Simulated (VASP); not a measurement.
# LuSi2 (P6/mmm) in VASP: further runs

Runs on LuSi2. Level: PBEsol. Tasks: electric field gradients.

Program: VASP 6.6.1. These are calculated values, not measurements. Logs are shortened: lines on timing, memory, paths and dates and some standing lists are left out, and cuts for length are marked.

## 1. The cell of the first run

It takes space group P6/mmm (No. 191, hexagonal). Conventional cell: a = 3.788 Å, b = 3.788 Å, c = 4.050 Å, α = 90.00°, β = 90.00°, γ = 120.00°. Within 4.1 Å of Lu (site symmetry 6/mmm) lie 12 Si at 2.98 Å and 8 Lu at 3.79 to 4.05 Å. Si (site symmetry -6m2) has 3 Si at 2.19 Å and 6 Lu at 2.98 Å within 3.0 Å.

## 2. Electric field gradients, PBEsol (equal xx and yy strain of +1 %)

Contents of INCAR:

```
ALGO = Normal ; EDIFF = 1E-8
ENCUT = 520 ; GGA = PS
ISIF = 2 ; ISMEAR = -1
LASPH = T ; LCHARG = F
LEFG = T ; LREAL = F
LWAVE = F ; NBANDS = 24
NELM = 100 ; PREC = Accurate
SIGMA = 0.05
```

Contents of KPOINTS:

```
k-points
0
Gamma
  13 13 10
```

Contents of POSCAR:

```
LuSi2
1.0
    3.7875020712      0.0000000000      0.0000000000
   -1.8937510356      3.2800730105      0.0000000000
    0.0000000000      0.0000000000      4.0500000000
Lu Si
1 2
Direct
    0.0000000000      0.0000000000      0.0000000000
    0.3333333333      0.6666666667      0.5000000000
    0.6666666667      0.3333333333      0.5000000000
```

Potentials or basis: VASP PAW PBE potentials, release 64 (Lu, Si).

Started as:

```bash
$ cat potpaw_PBE.64/Lu/POTCAR potpaw_PBE.64/Si/POTCAR > POTCAR
$ mpirun -np 1 vasp_std > vasp.out
```

OUTCAR:

```text
EDIFF = 1E-8
   ENCUT = 520
   GGA = PS
   ISIF = 2
   ISMEAR = -1
   LASPH = T
   LREAL = F
   NELM = 100
   PREC = Accurate

 ion  position               nearest neighbor table
   1  0.000  0.000  0.000-   2 2.98   3 2.98   2 2.98   3 2.98   2 2.98   2 2.98   3 2.98   3 2.98
                             3 2.98   3 2.98   2 2.98   2 2.98
   2  0.333  0.667  0.500-   3 2.19   3 2.19   3 2.19   1 2.98   1 2.98   1 2.98   1 2.98   1 2.98
                             1 2.98
   3  0.667  0.333  0.500-   2 2.19   2 2.19   2 2.19   1 2.98   1 2.98   1 2.98   1 2.98   1 2.98
                             1 2.98

  LATTYP: Found a hexagonal cell.
 ALAT       =     3.7875020712
 C/A-ratio  =     1.0693063459

  Lattice vectors:

 A1 = (   3.7875020712,   0.0000000000,   0.0000000000)
 A2 = (  -1.8937510356,   3.2800730105,   0.0000000000)
 A3 = (   0.0000000000,   0.0000000000,   4.0500000000)

Analysis of symmetry for initial positions (statically):
=====================================================================
 Subroutine PRICEL returns:
 Original cell was already a primitive cell.

 Routine SETGRP: Setting up the symmetry group for a
 hexagonal supercell.

 Subroutine GETGRP returns: Found 24 space group operations
 (whereof 24 operations were pure point group operations)
 out of a pool of 24 trial point group operations.

The static configuration has the point symmetry D_6h.

Analysis of symmetry for dynamics (positions and initial velocities):
=====================================================================
 Subroutine PRICEL returns:
 Original cell was already a primitive cell.

 Routine SETGRP: Setting up the symmetry group for a
 hexagonal supercell.

 Subroutine GETGRP returns: Found 24 space group operations
 (whereof 24 operations were pure point group operations)
 out of a pool of 24 trial point group operations.

The dynamic configuration has the point symmetry D_6h.

 Subroutine INISYM returns: Found 24 space group operations
 (whereof 24 operations are pure point group operations),
 and found     1 'primitive' translations

----------------------------------------------------------------------------------------

                                     Primitive cell

  volume of cell :      50.3143

  direct lattice vectors                    reciprocal lattice vectors
     3.787502071  0.000000000  0.000000000     0.264026258  0.152435631  0.000000000
    -1.893751036  3.280073011  0.000000000     0.000000000  0.304871263  0.000000000
     0.000000000  0.000000000  4.050000000     0.000000000  0.000000000  0.246913580

  length of vectors
     3.787502071  3.787502071  4.050000000     0.304871263  0.304871263  0.246913580

  position of ions in fractional coordinates (direct lattice)
     0.000000000  0.000000000  0.000000000
     0.333333333  0.666666667  0.500000000
     0.666666667  0.333333333  0.500000000

  ion indices of the primitive-cell ions
   primitive index   ion index
                 1           1
                 2           2
                 3           3

----------------------------------------------------------------------------------------

 KPOINTS: k-points

Automatic generation of k-mesh.
 Grid dimensions read from file:
 generate k-points for:   13   13   10

 Generating k-lattice:

  Cartesian coordinates                     Fractional coordinates (reciprocal lattice)
     0.020309712  0.011725818  0.000000000     0.076923077 -0.000000000  0.000000000
     0.000000000  0.023451636  0.000000000     0.000000000  0.076923077  0.000000000
     0.000000000  0.000000000  0.024691358     0.000000000  0.000000000  0.100000000

  Length of vectors
     0.023451636  0.023451636  0.024691358

  Shift w.r.t. Gamma in fractional coordinates (k-lattice)
     0.000000000  0.000000000  0.000000000

 Subroutine IBZKPT returns following result:
 ===========================================

 Found    126 irreducible k-points:

 Following reciprocal coordinates:
            Coordinates               Weight
  0.000000  0.000000  0.000000      1.000000
  0.076923  0.000000  0.000000      6.000000
  0.153846 -0.000000  0.000000      6.000000
  0.230769  0.000000  0.000000      6.000000
  0.307692 -0.000000  0.000000      6.000000
  0.384615 -0.000000  0.000000      6.000000
[... 16 lines left out ...]
  0.076923  0.000000  0.100000     12.000000
  0.153846 -0.000000  0.100000     12.000000
 [... further k-points ...]
   k-points           NKPTS =    126   k-points in BZ     NKDIM =    126   number of bands    NBANDS=     24
   number of dos      NEDOS =    301   number of ions     NIONS =      3
   total plane-waves  NPLWV =  23520
   dimension x,y,z NGX =    28 NGY =   28 NGZ =   30
   dimension x,y,z NGXF=    56 NGYF=   56 NGZF=   60
   ions per type =               1   2
   NGX,Y,Z   is equivalent  to a cutoff of  12.29, 12.29, 12.31 a.u.
   NGXF,Y,Z  is equivalent  to a cutoff of  24.58, 24.58, 24.63 a.u.
 SYSTEM =  unknown system
   PREC   = accura    normal or accurate (medium, high low for compatibility)
   ISTART =      0    job   : 0-new  1-cont  2-samecut
   ICHARG =      2    charge: 1-file 2-atom 10-const
   ISPIN  =      1    spin polarized calculation?
   LNONCOLLINEAR =      F non collinear calculations
   LSORBIT =      F    spin-orbit coupling
   LASPH  =      T    aspherical Exc in radial PAW
   ENCUT  =  520.0 eV  38.22 Ry    6.18 a.u.   7.04  7.04  7.53*2*pi/ulx,y,z
   NELM   =    100;   NELMIN=  2; NELMDL= -5     # of ELM steps
   EDIFF  = 0.1E-07   stopping-criterion for ELM
   LREAL  =      F    real-space projection
   EDIFFG = 0.1E-06   stopping-criterion for IOM
   NSW    =      0    number of steps for IOM
   IBRION =     -1    ionic relax: 0-MD 1-quasi-New 2-CG
   NFREE  =      0    steps in history (QN), initial steepest desc. (CG)
   ISIF   =      2    stress and relaxation
   ISYM   =      2    0-nonsym 1-usesym 2-fastsym
   POTIM  = 0.5000    time-step for ionic-motion
   TEBEG  =    0.0;   TEEND  =   0.0 temperature during run
   PSTRESS=    0.0 pullay stress
   NELECT =      33.0000    total number of electrons
   NUPDOWN=      -1.0000    fix difference up-down
   EMIN   =  10.00;   EMAX   =-10.00  energy-range for DOS
   EFERMI =   0.00;   METHOD = LEGACY
   ISMEAR =    -1;   SIGMA  =   0.05  broadening in eV -4-tet -1-fermi 0-gaus
   EFERMI_NEDOS =   21; number of points for ismear=-14 and -15
   IALGO  =     38    algorithm
   IMIX   =      4    mixing-type and parameters
     AMIX     =   0.40;   BMIX     =  1.00
     AMIX_MAG =   1.60;   BMIX_MAG =  1.00
  volume/ion in A,a.u.               =      16.77       113.18
  Fermi-wavevector in a.u.,A,eV,Ry     =   1.422380  2.687909 27.526834  2.023165
  Thomas-Fermi vector in A             =   2.543090
   LORBIT       =      0    0 simple, 1 ext, 2 COOP (PROOUT), +10 PAW based schemes
   GGA     = PS    functional components
   LHFCALC =     F    Hartree Fock is set to
   AEXX    =    0.0000 exact exchange contribution
   IVDW    =     0    specifies the selected vdW correction
   LEPSILON=     F    determine dielectric tensor
   LRPA    =     F    only Hartree local field effects (RPA)
 non-spin polarized calculation
  energy-cutoff  :      520.00
  volume of cell :       50.31
 maximum number of plane-waves:      1371
   NGX = 15   NGY = 15   NGZ = 15

 number of electron      33.0000005 magnetization

 Free energy of the ion-electron system (eV)
  ---------------------------------------------------
  ext. energy  EPLUGINS =         0.00000000
  ---------------------------------------------------
  free energy    TOTEN  =       -17.53875538 eV

  energy without entropy =      -17.52388034  energy(sigma->0) =      -17.53131786

 E-fermi :   7.5532     XC(G=0): -11.6256

 val. band max:        7.5517956757   @ k =   0.0000   0.0000   0.2000
 cond. band min:       7.5556073881   @ k =   0.1538  -0.0000   0.0000
 fundamental gap:      0.0038117124
 Fermi energy:         7.5531959699

 k-point     1 :       0.0000    0.0000    0.0000
  band No.  band energies     occupation
      1     -48.8086      2.00000
      2     -19.5404      2.00000
      3     -19.4404      2.00000
      4     -19.4404      2.00000
      5      -5.8962      2.00000
      6       2.2752      2.00000
[... 16 lines left out ...]
     23      11.2871      0.00000
     24      11.3532      0.00000
[... 598 lines left out ...]
      2     -19.5427      2.00000
      3     -19.4803      2.00000
      4     -19.4491      2.00000
      5      -5.4799      2.00000
      6       2.1701      2.00000
[... 16 lines left out ...]
     23      11.5426      0.00000
     24      12.6608      0.00000

 [... further k-points ...]
[... 5 lines left out ...]
  --------------------------------------------------------------------------------------
  -------------------------------------------------------------------------------------
  Total        5.5732627      5.5732627     -1.6779877      0.0000000      0.0000000     -0.0000000
  in kB      177.4715260    177.4715260    -53.4327999      0.0000000      0.0000000     -0.0000000
  external PRESSURE =     100.5034174 kB  Pullay stress =       0.0000000 kB

 VOLUME and BASIS-vectors are now :
 -----------------------------------------------------------------------------
  energy-cutoff  :      520.00
  volume of cell :       50.31
      direct lattice vectors                 reciprocal lattice vectors
     3.787502071  0.000000000  0.000000000     0.264026258  0.152435631  0.000000000
    -1.893751036  3.280073011  0.000000000     0.000000000  0.304871263  0.000000000
     0.000000000  0.000000000  4.050000000     0.000000000  0.000000000  0.246913580

 POSITION                                       TOTAL-FORCE (eV/Angst)
 -----------------------------------------------------------------------------------
      0.00000      0.00000      0.00000        -0.000000      0.000000      0.000000
     -0.00000      2.18672      2.02500         0.000000     -0.000000      0.000000
      1.89375      1.09336      2.02500        -0.000000      0.000000      0.000000
 -----------------------------------------------------------------------------------
    total drift:                               -0.000000      0.000000      0.000000

  FREE ENERGIE OF THE ION-ELECTRON SYSTEM (eV)
  ---------------------------------------------------
  free  energy   TOTEN  =       -17.5387553835 eV

  energy  without entropy=      -17.5238803375  energy(sigma->0) =      -17.53131786

 Electric field gradients (V/A^2)
---------------------------------------------------------------------
 ion       V_xx      V_yy      V_zz      V_xy      V_xz      V_yz
---------------------------------------------------------------------
   1       8.591     8.594   -17.185     0.003    -0.000    -0.000
   2      -2.099    -2.099     4.198     0.000    -0.000    -0.000
   3      -2.099    -2.099     4.198     0.000    -0.000    -0.000
---------------------------------------------------------------------

 Electric field gradients after diagonalization (V/A^2)
 (convention: |V_zz| > |V_xx| > |V_yy|)
----------------------------------------------------------------------
 ion       V_xx      V_yy      V_zz     asymmetry (V_yy - V_xx)/ V_zz
----------------------------------------------------------------------
   1       8.596     8.590   -17.185       0.000
   2      -2.099    -2.099     4.198       0.000
   3      -2.099    -2.099     4.198       0.000
----------------------------------------------------------------------

           NMR quadrupolar parameters

 Cq : quadrupolar parameter    Cq=e*Q*V_zz/h
 eta: asymmetry parameters     (V_yy - V_xx)/ V_zz
 Q  : nuclear electric quadrupole moment in mb (millibarn)
----------------------------------------------------------------------
 ion       Cq(MHz)       eta       Q (mb)
----------------------------------------------------------------------
   1      -0.042       0.000       1.000
   2       0.010       0.000       1.000
   3       0.010       0.000       1.000
----------------------------------------------------------------------
```

Run time: 2.4 min. Hardware: 1 thread of AMD EPYC 9755, shared host; peak memory 0.25 GiB.

Results:

```yaml
Free_energy: -17.5388 eV
Pressure: 10.1 GPa
Band_gap_on_the_k_mesh: zero (an odd number of electrons rules out a gap without spin polarisation)
Largest_electric_field_gradient_by_atom: Lu -17.2; Si +4.2 V/Å²
```

Electric field gradients, principal values (V/Å²):
```csv
atom,least,middle,greatest (by size)
1 Lu,8.590,8.596,-17.185
2 Si,-2.099,-2.099,4.198
3 Si,-2.099,-2.099,4.198
```

Caveat: the cell differs from its parent crystal (equal xx and yy strain of +1 %); the stress differs along the axes, from -5 to 18 GPa; without QUAD_EFG the Cq values of the log hold for a quadrupole moment of 1 mb, not for the nuclei; the PAW data sets were made with another functional, which shifts forces and pressure a little; spin-orbit coupling is left out, which moves the levels of the heavy elements.

## 3. Electric field gradients, PBEsol (equal xx and yy strain of +1 %)

Contents of INCAR:

```
SYSTEM = LuSi2
PREC = Accurate ; ENCUT = 520
EDIFF = 1E-8 ; ISMEAR = -1
SIGMA = 0.05 ; LREAL = .FALSE.
LASPH = .TRUE. ; NELM = 100
ALGO = Normal ; ISIF = 2
LWAVE = .FALSE. ; LCHARG = .FALSE.
GGA = PS ; LEFG = .TRUE.
NBANDS = 24
```

Contents of KPOINTS:

```
regular mesh
0
G
  13 13 10
  0 0 0
```

POSCAR is that of step 2.

Potentials or basis: VASP PAW PBE potentials, release 64 (Lu, Si).

Started as:

```bash
$ cat potpaw_PBE.64/Lu/POTCAR potpaw_PBE.64/Si/POTCAR > POTCAR
$ mpirun -np 1 vasp_std > vasp.out
```

OUTCAR:

```text
SYSTEM = LuSi2
   PREC = Accurate
   ENCUT = 520
   EDIFF = 1E-8
   ISMEAR = -1
   LREAL = .FALSE.
   LASPH = .TRUE.
   NELM = 100
   ISIF = 2
   GGA = PS

 ion  position               nearest neighbor table
   1  0.000  0.000  0.000-   2 2.98   3 2.98   2 2.98   3 2.98   2 2.98   2 2.98   3 2.98   3 2.98
                             3 2.98   3 2.98   2 2.98   2 2.98
   2  0.333  0.667  0.500-   3 2.19   3 2.19   3 2.19   1 2.98   1 2.98   1 2.98   1 2.98   1 2.98
                             1 2.98
   3  0.667  0.333  0.500-   2 2.19   2 2.19   2 2.19   1 2.98   1 2.98   1 2.98   1 2.98   1 2.98
                             1 2.98

  LATTYP: Found a hexagonal cell.
 ALAT       =     3.7875020712
 C/A-ratio  =     1.0693063459
[... 874 lines left out ...]
 ion       V_xx      V_yy      V_zz      V_xy      V_xz      V_yz
---------------------------------------------------------------------
   1       8.591     8.594   -17.185     0.003    -0.000    -0.000
   2      -2.099    -2.099     4.198     0.000    -0.000    -0.000
   3      -2.099    -2.099     4.198     0.000    -0.000    -0.000
---------------------------------------------------------------------

 Electric field gradients after diagonalization (V/A^2)
 (convention: |V_zz| > |V_xx| > |V_yy|)
----------------------------------------------------------------------
 ion       V_xx      V_yy      V_zz     asymmetry (V_yy - V_xx)/ V_zz
----------------------------------------------------------------------
   1       8.596     8.590   -17.185       0.000
   2      -2.099    -2.099     4.198       0.000
   3      -2.099    -2.099     4.198       0.000
----------------------------------------------------------------------

           NMR quadrupolar parameters

 Cq : quadrupolar parameter    Cq=e*Q*V_zz/h
 eta: asymmetry parameters     (V_yy - V_xx)/ V_zz
 Q  : nuclear electric quadrupole moment in mb (millibarn)
----------------------------------------------------------------------
 ion       Cq(MHz)       eta       Q (mb)
----------------------------------------------------------------------
   1      -0.042       0.000       1.000
   2       0.010       0.000       1.000
   3       0.010       0.000       1.000
----------------------------------------------------------------------
```

stdout:

```text
POSCAR found type information on POSCAR LuSi
 POSCAR found :  2 types and       3 ions
 scaLAPACK will be used
 -----------------------------------------------------------------------------
|                                                                             |
|                                                                             |
|     You enforced a specific xc type in the INCAR file but a different       |
|     I HOPE YOU KNOW WHAT YOU ARE DOING!                                     |
|                                                                             |
 -----------------------------------------------------------------------------

 LDA part: xc-table for (Slater+PW92), standard interpolation
 POSCAR, INCAR and KPOINTS ok, starting setup
 FFT: planning ... GRIDC
 FFT: planning ... GRID_SOFT
 FFT: planning ... GRID
 WAVECAR not read
 entering main loop
ion   1

ion   2

ion   3
```

It took 2.6 min on 1 thread of AMD EPYC 9755, shared host; peak memory 0.25 GiB.

What came out:

```
Free energy                             : -17.5388 eV
Pressure                                : 10.1 GPa
Band gap on the k mesh                  : zero (an odd number of electrons rules out a gap without spin polarisation)
Largest electric field gradient by atom : Lu -17.2; Si +4.2 V/Å²
```

Levels at points of the mesh, in eV from the Fermi level:
```
           k point  band 13  band 14  band 15  band 16  band 17  band 18  band 19  band 20  band 21  band 22
(0.00, 0.00, 0.00)    -3.49    -3.49    -3.29    -2.37     0.41     1.15     1.15     2.80     2.80     3.73
(0.00, 0.00, 0.50)    -5.16    -2.57    -2.57    -1.01    -1.01     0.68     0.68     1.46     2.53     3.61
```

Electric field gradients, principal values (V/Å²):
```csv
atom,least,middle,greatest (by size)
1 Lu,8.590,8.596,-17.185
2 Si,-2.099,-2.099,4.198
3 Si,-2.099,-2.099,4.198
```

Caveat: the cell differs from its parent crystal (equal xx and yy strain of +1 %); the stress differs along the axes, from -5 to 18 GPa; without QUAD_EFG the Cq values of the log hold for a quadrupole moment of 1 mb, not for the nuclei; the PAW data sets were made with another functional, which shifts forces and pressure a little; spin-orbit coupling is left out, which moves the levels of the heavy elements.
